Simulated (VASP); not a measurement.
# DySb (Fm-3m) in VASP: notebook

Runs on DySb. Level: PBE. Tasks: single point.

All numbers are computed with VASP 6.6.1; they aren't measurements. Logs are shortened: lines on timing, memory, paths and dates and some standing lists are left out, and cuts for length are marked.

## Step 1: The structure

Symmetry: Fm-3m, No. 225, cubic system. The conventional cell has a = 6.153 Å, b = 6.153 Å, c = 6.153 Å, α = 90.00°, β = 90.00°, γ = 90.00°. Dy (site symmetry m-3m) is surrounded by 6 Sb at 3.08 Å. Around Sb (site symmetry m-3m) lie 6 Dy at 3.08 Å.

## Step 2: Single point, PBE, collinear spin, ferromagnetic start

File INCAR:

```
  PREC = Accurate
  ENCUT = 520
  EDIFF = 1E-7
  ISMEAR = 0
  SIGMA = 0.012
  LREAL = F
  LASPH = T
  NELM = 150
  ALGO = Normal
  ISIF = 2
  LWAVE = F
  LCHARG = T
  ISPIN = 2
  MAGMOM = 5 0
  LORBIT = 11
  LMAXMIX = 6
  GGA = PE
  LELF = T
  LVHAR = T
  NBANDS = 24
```

File KPOINTS:

```
Automatic mesh
0
Gamma
  8 8 8
```

File POSCAR:

```
DySb
1.0
    0.0000000000      3.0765000000      3.0765000000
    3.0765000000      0.0000000000      3.0765000000
    3.0765000000      3.0765000000      0.0000000000
Dy Sb
1 1
Direct
    0.0000000000      0.0000000000      0.0000000000
    0.5000000000      0.5000000000      0.5000000000
```

Potentials or basis: VASP PAW PBE potentials, release 64 (Dy, Sb).

Run with:

```sh
$ cat potpaw_PBE.64/Dy/POTCAR potpaw_PBE.64/Sb/POTCAR > POTCAR
$ mpirun -np 1 vasp_std > vasp.out
```

OUTCAR:

```text
PREC = Accurate
   ENCUT = 520
   EDIFF = 1E-7
   ISMEAR = 0
   LREAL = F
   LASPH = T
   NELM = 150
   ISIF = 2
   ISPIN = 2
   LORBIT = 11
   GGA = PE

 ion  position               nearest neighbor table
   1  0.000  0.000  0.000-   2 3.08   2 3.08   2 3.08   2 3.08   2 3.08   2 3.08
   2  0.500  0.500  0.500-   1 3.08   1 3.08   1 3.08   1 3.08   1 3.08   1 3.08

  LATTYP: Found a face centered cubic cell.
 ALAT       =     6.1530000000

  Lattice vectors:

 A1 = (   0.0000000000,   3.0765000000,   3.0765000000)
 A2 = (   3.0765000000,   0.0000000000,   3.0765000000)
 A3 = (   3.0765000000,   3.0765000000,   0.0000000000)

Analysis of symmetry for initial positions (statically):
=====================================================================
 Subroutine PRICEL returns:
 Original cell was already a primitive cell.

 Routine SETGRP: Setting up the symmetry group for a
 face centered cubic supercell.

 Subroutine GETGRP returns: Found 48 space group operations
 (whereof 48 operations were pure point group operations)
 out of a pool of 48 trial point group operations.

The static configuration has the point symmetry O_h .

Analysis of symmetry for dynamics (positions and initial velocities):
=====================================================================
 Subroutine PRICEL returns:
 Original cell was already a primitive cell.

 Routine SETGRP: Setting up the symmetry group for a
 face centered cubic supercell.

 Subroutine GETGRP returns: Found 48 space group operations
 (whereof 48 operations were pure point group operations)
 out of a pool of 48 trial point group operations.

The dynamic configuration has the point symmetry O_h .

Analysis of structural, dynamic, and magnetic symmetry:
=====================================================================
 Subroutine PRICEL returns:
 Original cell was already a primitive cell.

 Routine SETGRP: Setting up the symmetry group for a
 face centered cubic supercell.

 Subroutine GETGRP returns: Found 48 space group operations
 (whereof 48 operations were pure point group operations)
 out of a pool of 48 trial point group operations.

The overall configuration has the point symmetry O_h .

 Subroutine INISYM returns: Found 48 space group operations
 (whereof 48 operations are pure point group operations),
 and found     1 'primitive' translations

[... 117 lines left out ...]
  Thomas-Fermi vector in A             =   2.369634
   LORBIT       =     11    0 simple, 1 ext, 2 COOP (PROOUT), +10 PAW based schemes
   GGA     = PE    functional components
   LHFCALC =     F    Hartree Fock is set to
   AEXX    =    0.0000 exact exchange contribution
   IVDW    =     0    specifies the selected vdW correction
   LEPSILON=     F    determine dielectric tensor
   LRPA    =     F    only Hartree local field effects (RPA)
 spin polarized calculation
 Gauss-broadening in eV      SIGMA  =   0.01
  energy-cutoff  :      520.00
  volume of cell :       58.24
 maximum number of plane-waves:      1588
   NGX = 17   NGY = 17   NGZ = 17

 number of electron      25.0000007 magnetization       4.8199954

 Free energy of the ion-electron system (eV)
  ---------------------------------------------------
  ext. energy  EPLUGINS =         0.00000000
  ---------------------------------------------------
  free energy    TOTEN  =       -14.10952366 eV

  energy without entropy =      -14.10853533  energy(sigma->0) =      -14.10902950

 E-fermi :   4.4322     XC(G=0): -10.0543

 val. band max:        4.4307952341   @ k =   0.3750   0.2500   0.0000
 cond. band min:       4.4358715976   @ k =   0.3750   0.1250   0.0000
 fundamental gap:      0.0050763635
 Fermi energy:         4.4322153291

 spin component 1

 k-point     1 :       0.0000    0.0000    0.0000
  band No.  band energies     occupation
      1     -42.3300      1.00000
      2     -18.0798      1.00000
      3     -18.0798      1.00000
      4     -18.0798      1.00000
      5      -5.0655      1.00000
      6       0.8994      1.00000
[... 637 lines left out ...]
     23      13.9145      0.00000
     24      14.1419      0.00000

 [... further k-points ...]

 spin component 2

 k-point     1 :       0.0000    0.0000    0.0000
  band No.  band energies     occupation
      1     -40.2245      1.00000
      2     -16.5832      1.00000
      3     -16.5832      1.00000
      4     -16.5832      1.00000
      5      -4.9911      1.00000
      6       4.4113      0.99317
[... 637 lines left out ...]
     23      14.2184      0.00000
     24      14.4619      0.00000

 [... further k-points ...]

------------------------ aborting loop because EDIFF is reached ----------------------------------------

  FORCE on cell =-STRESS in cart. coord.  units (eV):
  Direction    XX          YY          ZZ          XY          YZ          ZX
  --------------------------------------------------------------------------------------
  -------------------------------------------------------------------------------------
  Total        1.0709925      1.0709925      1.0709925      0.0000000     -0.0000000      0.0000000
  in kB       29.4643089     29.4643089     29.4643089      0.0000000     -0.0000000      0.0000000
  external PRESSURE =      29.4643089 kB  Pullay stress =       0.0000000 kB

 VOLUME and BASIS-vectors are now :
 -----------------------------------------------------------------------------
  energy-cutoff  :      520.00
  volume of cell :       58.24
      direct lattice vectors                 reciprocal lattice vectors
     0.000000000  3.076500000  3.076500000    -0.162522347  0.162522347  0.162522347
     3.076500000  0.000000000  3.076500000     0.162522347 -0.162522347  0.162522347
     3.076500000  3.076500000  0.000000000     0.162522347  0.162522347 -0.162522347

 POSITION                                       TOTAL-FORCE (eV/Angst)
 -----------------------------------------------------------------------------------
      0.00000      0.00000      0.00000         0.000000     -0.000000     -0.000000
      3.07650      3.07650      3.07650        -0.000000      0.000000      0.000000
 -----------------------------------------------------------------------------------
    total drift:                                0.000000     -0.000000     -0.000000

  FREE ENERGIE OF THE ION-ELECTRON SYSTEM (eV)
  ---------------------------------------------------
  free  energy   TOTEN  =       -14.1095236642 eV

  energy  without entropy=      -14.1085353350  energy(sigma->0) =      -14.10902950

 total charge

# of ion       s       p       d       f       tot
--------------------------------------------------
    1        2.088   5.851   0.538   9.227  17.704
    2        1.125   1.440   0.013   0.000   2.578
--------------------------------------------------
tot          3.212   7.290   0.551   9.227  20.281

 magnetization (x)

# of ion       s       p       d       f       tot
--------------------------------------------------
    1        0.005  -0.056   0.052   4.655   4.655
    2       -0.003   0.014   0.001   0.000   0.012
--------------------------------------------------
tot          0.002  -0.042   0.052   4.655   4.667
```

stdout:

```text
POSCAR found type information on POSCAR DySb
 POSCAR found :  2 types and       2 ions
 scaLAPACK will be used
 LDA part: xc-table for (Slater+PW92), standard interpolation
 POSCAR, INCAR and KPOINTS ok, starting setup
 FFT: planning ... GRIDC
 FFT: planning ... GRID_SOFT
 FFT: planning ... GRID
 WAVECAR not read
 entering main loop
```

Run time: 2.9 min. Hardware: 1 thread of Intel Xeon Platinum 8259CL at 2.50GHz (Skylake/Cascade Lake), shared host; peak memory 0.26 GiB.

Results:

- Free energy: -14.1095 eV
- Pressure: 2.9 GPa
- Band gap on the k mesh: none (metal or under the smearing width)
- Net moment: 4.82 μB per cell
- Site moments: Dy +4.66; Sb +0.01 μB
- Valence electrons inside the program's atomic spheres: Dy 17.70; Sb 2.58

Caveat: the magnetic or orbital state may not be the lowest; spin-orbit coupling is left out, which moves the levels of the heavy elements; without U or exact exchange the f levels are misplaced, which can shift volumes. The state reached can hang on the start; a lower one may exist.

## Step 3: Single point, PBE, collinear spin, ferromagnetic start

File INCAR:

```
SYSTEM = DySb
  PREC = Accurate
  ENCUT = 520
  EDIFF = 1E-7
  ISMEAR = 0
  SIGMA = 0.02
  LREAL = .FALSE.
  LASPH = .TRUE.
  NELM = 100
  ALGO = Normal
  ISIF = 2
  LWAVE = .FALSE.
  LCHARG = .FALSE.
  ISPIN = 2
  MAGMOM = 5 0
  LORBIT = 11
  LMAXMIX = 6
  GGA = PE
  NBANDS = 24
```

File KPOINTS:

```
regular mesh
0
G
  8 8 8
  0 0 0
```

POSCAR is that of step 2.

Potentials or basis: VASP PAW PBE potentials, release 64 (Dy, Sb).

Run with:

```sh
$ cat potpaw_PBE.64/Dy/POTCAR potpaw_PBE.64/Sb/POTCAR > POTCAR
$ mpirun -np 1 vasp_std > vasp.out
```

Run time: 1.7 min. Hardware: 1 thread of AMD EPYC 9R45 (Zen 5), shared host; peak memory 0.23 GiB.

The run converged. Its results:

| Item | Value |
| --- | --- |
| Free energy | -14.1103 eV |
| Pressure | 3.0 GPa |
| Band gap on the k mesh | none (metal or under the smearing width) |
| Net moment | 4.81 μB per cell |
| Site moments | Dy +4.65; Sb +0.01 μB |
| Valence electrons inside the program's atomic spheres | Dy 17.70; Sb 2.58 |

Levels at points of the mesh, in eV from the Fermi level:
Spin up:
```
           k point  band 12  band 13  band 14  band 15  band 16  band 17  band 18  band 19
(0.00, 0.00, 0.00)    -2.73     1.43     1.43     1.43     1.84     1.84     1.84     2.53
(0.50, 0.00, 0.00)    -2.77    -2.73    -1.29    -1.29     3.95     3.95     4.07     4.10
(0.50, 0.50, 0.00)    -2.77    -2.30    -0.04    -0.04     0.14     3.30     3.49     4.78
```
Spin down:
```
           k point  band 6  band 7  band 8  band 9  band 10  band 11  band 12  band 13  band 14  band 15
(0.00, 0.00, 0.00)   -0.02   -0.02   -0.02    0.22     0.22     0.22     1.11     2.07     2.07     2.07
(0.50, 0.00, 0.00)   -3.70   -1.12   -1.12   -0.09    -0.09    -0.02     0.75     0.82     0.82     1.20
(0.50, 0.50, 0.00)   -2.13   -0.53   -0.53   -0.08     0.28     0.28     0.37     0.79     1.05     1.05
```

Caveat: the magnetic or orbital state may not be the lowest; spin-orbit coupling is left out, which moves the levels of the heavy elements; without U or exact exchange the f levels are misplaced, which can shift volumes. The state reached can hang on the start; a lower one may exist.

## Step 4: Single point, PBE, collinear spin, ferromagnetic start

File run.py:

```python
from ase.calculators.vasp import Vasp
from ase.dft.bandgap import bandgap
from ase.io import read

atoms = read('DySb.xyz')
atoms.set_initial_magnetic_moments([5.0, 0.0])
calc = Vasp(
    directory='calc',
    xc='pbe',
    pp='PBE',
    setups={'base': 'minimal'},
    prec='Accurate',
    encut=520,
    ediff=1e-06,
    ismear=0,
    sigma=0.02,
    lreal=False,
    lasph=True,
    nelm=150,
    algo='Normal',
    isif=2,
    lwave=False,
    lcharg=False,
    ispin=2,
    lorbit=11,
    lmaxmix=6,
    kpts=[8, 8, 8],
    gamma=True,
    nbands=24,
)
atoms.calc = calc

print('energy (eV):', atoms.get_potential_energy())
print('free energy (eV):', atoms.get_potential_energy(force_consistent=True))
print('forces (eV/A):')
print(atoms.get_forces())
print('stress (eV/A^3, Voigt):', atoms.get_stress())
print('Fermi level (eV):', calc.get_fermi_level())
print('moment (muB):', atoms.get_magnetic_moment())
print('site moments (muB):', atoms.get_magnetic_moments())
gap, top, bottom = bandgap(calc)
print('band gap (eV):', gap, 'from (spin, k, band)', top, 'to', bottom)
```

File DySb.xyz:

```xyz
2
Lattice="0.0000000000 3.0765000000 3.0765000000 3.0765000000 0.0000000000 3.0765000000 3.0765000000 3.0765000000 0.0000000000" Properties=species:S:1:pos:R:3 pbc="T T T"
Dy     0.0000000000      0.0000000000      0.0000000000
Sb     3.0765000000      3.0765000000      3.0765000000
```

Run with:

```sh
$ python run.py
```

Wall time 92 s (1 thread of AMD EPYC 9R45 (Zen 5), shared host); peak memory 0.23 GiB.

Results (log left out):

- Free energy: -14.1103 eV
- Pressure: 2.9 GPa
- Band gap on the k mesh: none (metal or under the smearing width)
- Net moment: 4.81 μB per cell
- Site moments: Dy +4.65; Sb +0.01 μB
- Valence electrons inside the program's atomic spheres: Dy 17.70; Sb 2.58

Levels at points of the mesh, in eV from the Fermi level:
Spin up:
```csv
k point,band 12,band 13,band 14,band 15,band 16,band 17,band 18,band 19
"(0.00, 0.00, 0.00)",-2.74,1.43,1.43,1.43,1.84,1.84,1.84,2.53
"(0.50, 0.00, 0.00)",-2.77,-2.73,-1.29,-1.29,3.95,3.95,4.07,4.10
"(0.50, 0.50, 0.00)",-2.77,-2.30,-0.04,-0.04,0.14,3.30,3.50,4.78
```
Spin down:
```tsv
k point	band 8	band 9	band 10	band 11	band 12	band 13
(0.00, 0.00, 0.00)	-0.02	0.22	0.22	0.22	1.11	2.07
(0.50, 0.00, 0.00)	-1.12	-0.09	-0.09	-0.02	0.75	0.82
(0.50, 0.50, 0.00)	-0.53	-0.08	0.28	0.28	0.37	0.79
```

Caveat: the magnetic or orbital state may not be the lowest; spin-orbit coupling is left out, which moves the levels of the heavy elements; without U or exact exchange the f levels are misplaced, which can shift volumes.

## Step 5: Single point, PBE, collinear spin, ferromagnetic start

File INCAR:

```
SYSTEM = DySb
PREC = Accurate
ENCUT = 300
EDIFF = 1E-6
ISMEAR = 1
SIGMA = 0.15
LREAL = .False.
LASPH = .True.
NELM = 100
ALGO = Normal
ISIF = 2
LWAVE = .False.
LCHARG = .False.
ISPIN = 2
MAGMOM = 5 0
LORBIT = 11
LMAXMIX = 6
GGA = PE
NBANDS = 18
ADDGRID = .False.
```

File KPOINTS:

```
Automatic mesh
0
Gamma
  16 16 16
  0 0 0
```

POSCAR is that of step 3.

Potentials or basis: VASP PAW PBE potentials, release 64 (Dy_3, Sb), 4f in core.

Run with:

```sh
$ cat potpaw_PBE.64/Dy_3/POTCAR potpaw_PBE.64/Sb/POTCAR > POTCAR
$ mpirun -np 1 vasp_std > vasp.out
```

OUTCAR:

```text
SYSTEM = DySb
   PREC = Accurate
   ENCUT = 300
   EDIFF = 1E-6
   ISMEAR = 1
   LREAL = .False.
   LASPH = .True.
   NELM = 100
   ISIF = 2
   ISPIN = 2
   LORBIT = 11
   GGA = PE

 Found    145 irreducible k-points:

 Following reciprocal coordinates:
            Coordinates               Weight
  0.000000  0.000000  0.000000      1.000000
  0.062500  0.000000  0.000000      8.000000
  0.125000  0.000000  0.000000      8.000000
  0.187500  0.000000  0.000000      8.000000
  0.250000  0.000000  0.000000      8.000000
  0.312500  0.000000  0.000000      8.000000
   k-points           NKPTS =    145   k-points in BZ     NKDIM =    145   number of bands    NBANDS=     18
   number of dos      NEDOS =    301   number of ions     NIONS =      2
   total plane-waves  NPLWV =  21952
   dimension x,y,z NGX =    28 NGY =   28 NGZ =   28
   dimension x,y,z NGXF=    56 NGYF=   56 NGZF=   56
   ions per type =               1   1
   NGX,Y,Z   is equivalent  to a cutoff of  10.70, 10.70, 10.70 a.u.
   NGXF,Y,Z  is equivalent  to a cutoff of  21.40, 21.40, 21.40 a.u.
 SYSTEM =  DySb
   PREC   = accura    normal or accurate (medium, high low for compatibility)
[... 323 lines left out ...]
     18      17.5948      0.00000

 [... further k-points ...]

------------------------ aborting loop because EDIFF is reached ----------------------------------------

  FORCE on cell =-STRESS in cart. coord.  units (eV):
  Direction    XX          YY          ZZ          XY          YZ          ZX
  --------------------------------------------------------------------------------------
  -------------------------------------------------------------------------------------
  Total        0.4965647      0.4965647      0.4965647      0.0000000      0.0000000      0.0000000
  in kB       13.6611012     13.6611012     13.6611012      0.0000000      0.0000000      0.0000000
  external PRESSURE =      13.6611012 kB  Pullay stress =       0.0000000 kB

 VOLUME and BASIS-vectors are now :
 -----------------------------------------------------------------------------
  energy-cutoff  :      300.00
  volume of cell :       58.24
      direct lattice vectors                 reciprocal lattice vectors
     0.000000000  3.076500000  3.076500000    -0.162522347  0.162522347  0.162522347
     3.076500000  0.000000000  3.076500000     0.162522347 -0.162522347  0.162522347
     3.076500000  3.076500000  0.000000000     0.162522347  0.162522347 -0.162522347

 POSITION                                       TOTAL-FORCE (eV/Angst)
 -----------------------------------------------------------------------------------
      0.00000      0.00000      0.00000         0.000000      0.000000      0.000000
      3.07650      3.07650      3.07650        -0.000000     -0.000000     -0.000000
 -----------------------------------------------------------------------------------
    total drift:                                0.000000      0.000000      0.000000

  FREE ENERGIE OF THE ION-ELECTRON SYSTEM (eV)
  ---------------------------------------------------
  free  energy   TOTEN  =       -10.9344092632 eV

  energy  without entropy=      -10.9342242544  energy(sigma->0) =      -10.93434759

 total charge

# of ion       s       p       d       tot
------------------------------------------
    1        0.282   6.503   1.128   7.914
    2        1.115   1.455   0.014   2.584
--------------------------------------------------
tot          1.397   7.959   1.143  10.498

 magnetization (x)

# of ion       s       p       d       tot
------------------------------------------
    1       -0.000  -0.000  -0.000  -0.000
    2        0.000   0.000  -0.000   0.000
--------------------------------------------------
tot          0.000  -0.000  -0.000  -0.000
```

It took 2.9 min on 1 thread of Intel Xeon Platinum 8559C (Emerald Rapids), shared host; peak memory 0.24 GiB.

These settings aren't checked as converged: the numbers below hold their error.

What came out:

```
Free energy                                           : -10.9344 eV
Pressure                                              : 1.4 GPa
Band gap on the k mesh                                : none (metal or under the smearing width)
Net moment                                            : 0.00 μB per cell
Valence electrons inside the program's atomic spheres : Dy 7.91; Sb 2.58
```

Caveat: the magnetic or orbital state may not be the lowest; spin-orbit coupling is left out, which moves the levels of the heavy elements; the 4f electrons are frozen in the core as for a trivalent ion, so they carry no moment and show no levels.

## Step 6: For comparison

An earlier run on the cell as given: functional PBE; potentials or basis VASP PAW PBE potentials, release 64 (Dy, Sb); cutoff 520 eV; k mesh 8 × 8 × 8; occupations fermi-dirac, width 0.05 eV; collinear spin, ferromagnetic start; starting moments [5.0, 0.0] μB.

- Pressure: 3.1 GPa
- Band gap on the k mesh: none (metal or under the smearing width)
- Net moment: 4.76 μB per cell
- Site moments: Dy +4.65; Sb -0.01 μB
- Valence electrons inside the program's atomic spheres: Dy 17.70; Sb 2.58

## Step 7: Summary

| smearing | gap on the mesh (eV) | pressure (GPa) | moment (μB) |
| --- | --- | --- | --- |
| gaussian 0.012 eV | none | 2.9 | 4.82 |
| gaussian 0.02 eV | none | 2.9 | 4.81 |
| fermi-dirac 0.05 eV | none | 3.1 | 4.76 |

Alike in all rows: task single point; level PBE; potentials or basis VASP PAW PBE potentials, release 64 (Dy, Sb); spin collinear, ferromagnetic start; cell as given; k mesh 8 × 8 × 8; cutoff (eV) 520.

Every run on the cell as given and a fine mesh finds a metal.

Caveats: the magnetic or orbital state may not be the lowest; spin-orbit coupling is left out, which moves the levels of the heavy elements; without U or exact exchange the f levels are misplaced, which can shift volumes.

Absolute energies hang on the potentials; compare differences alone.
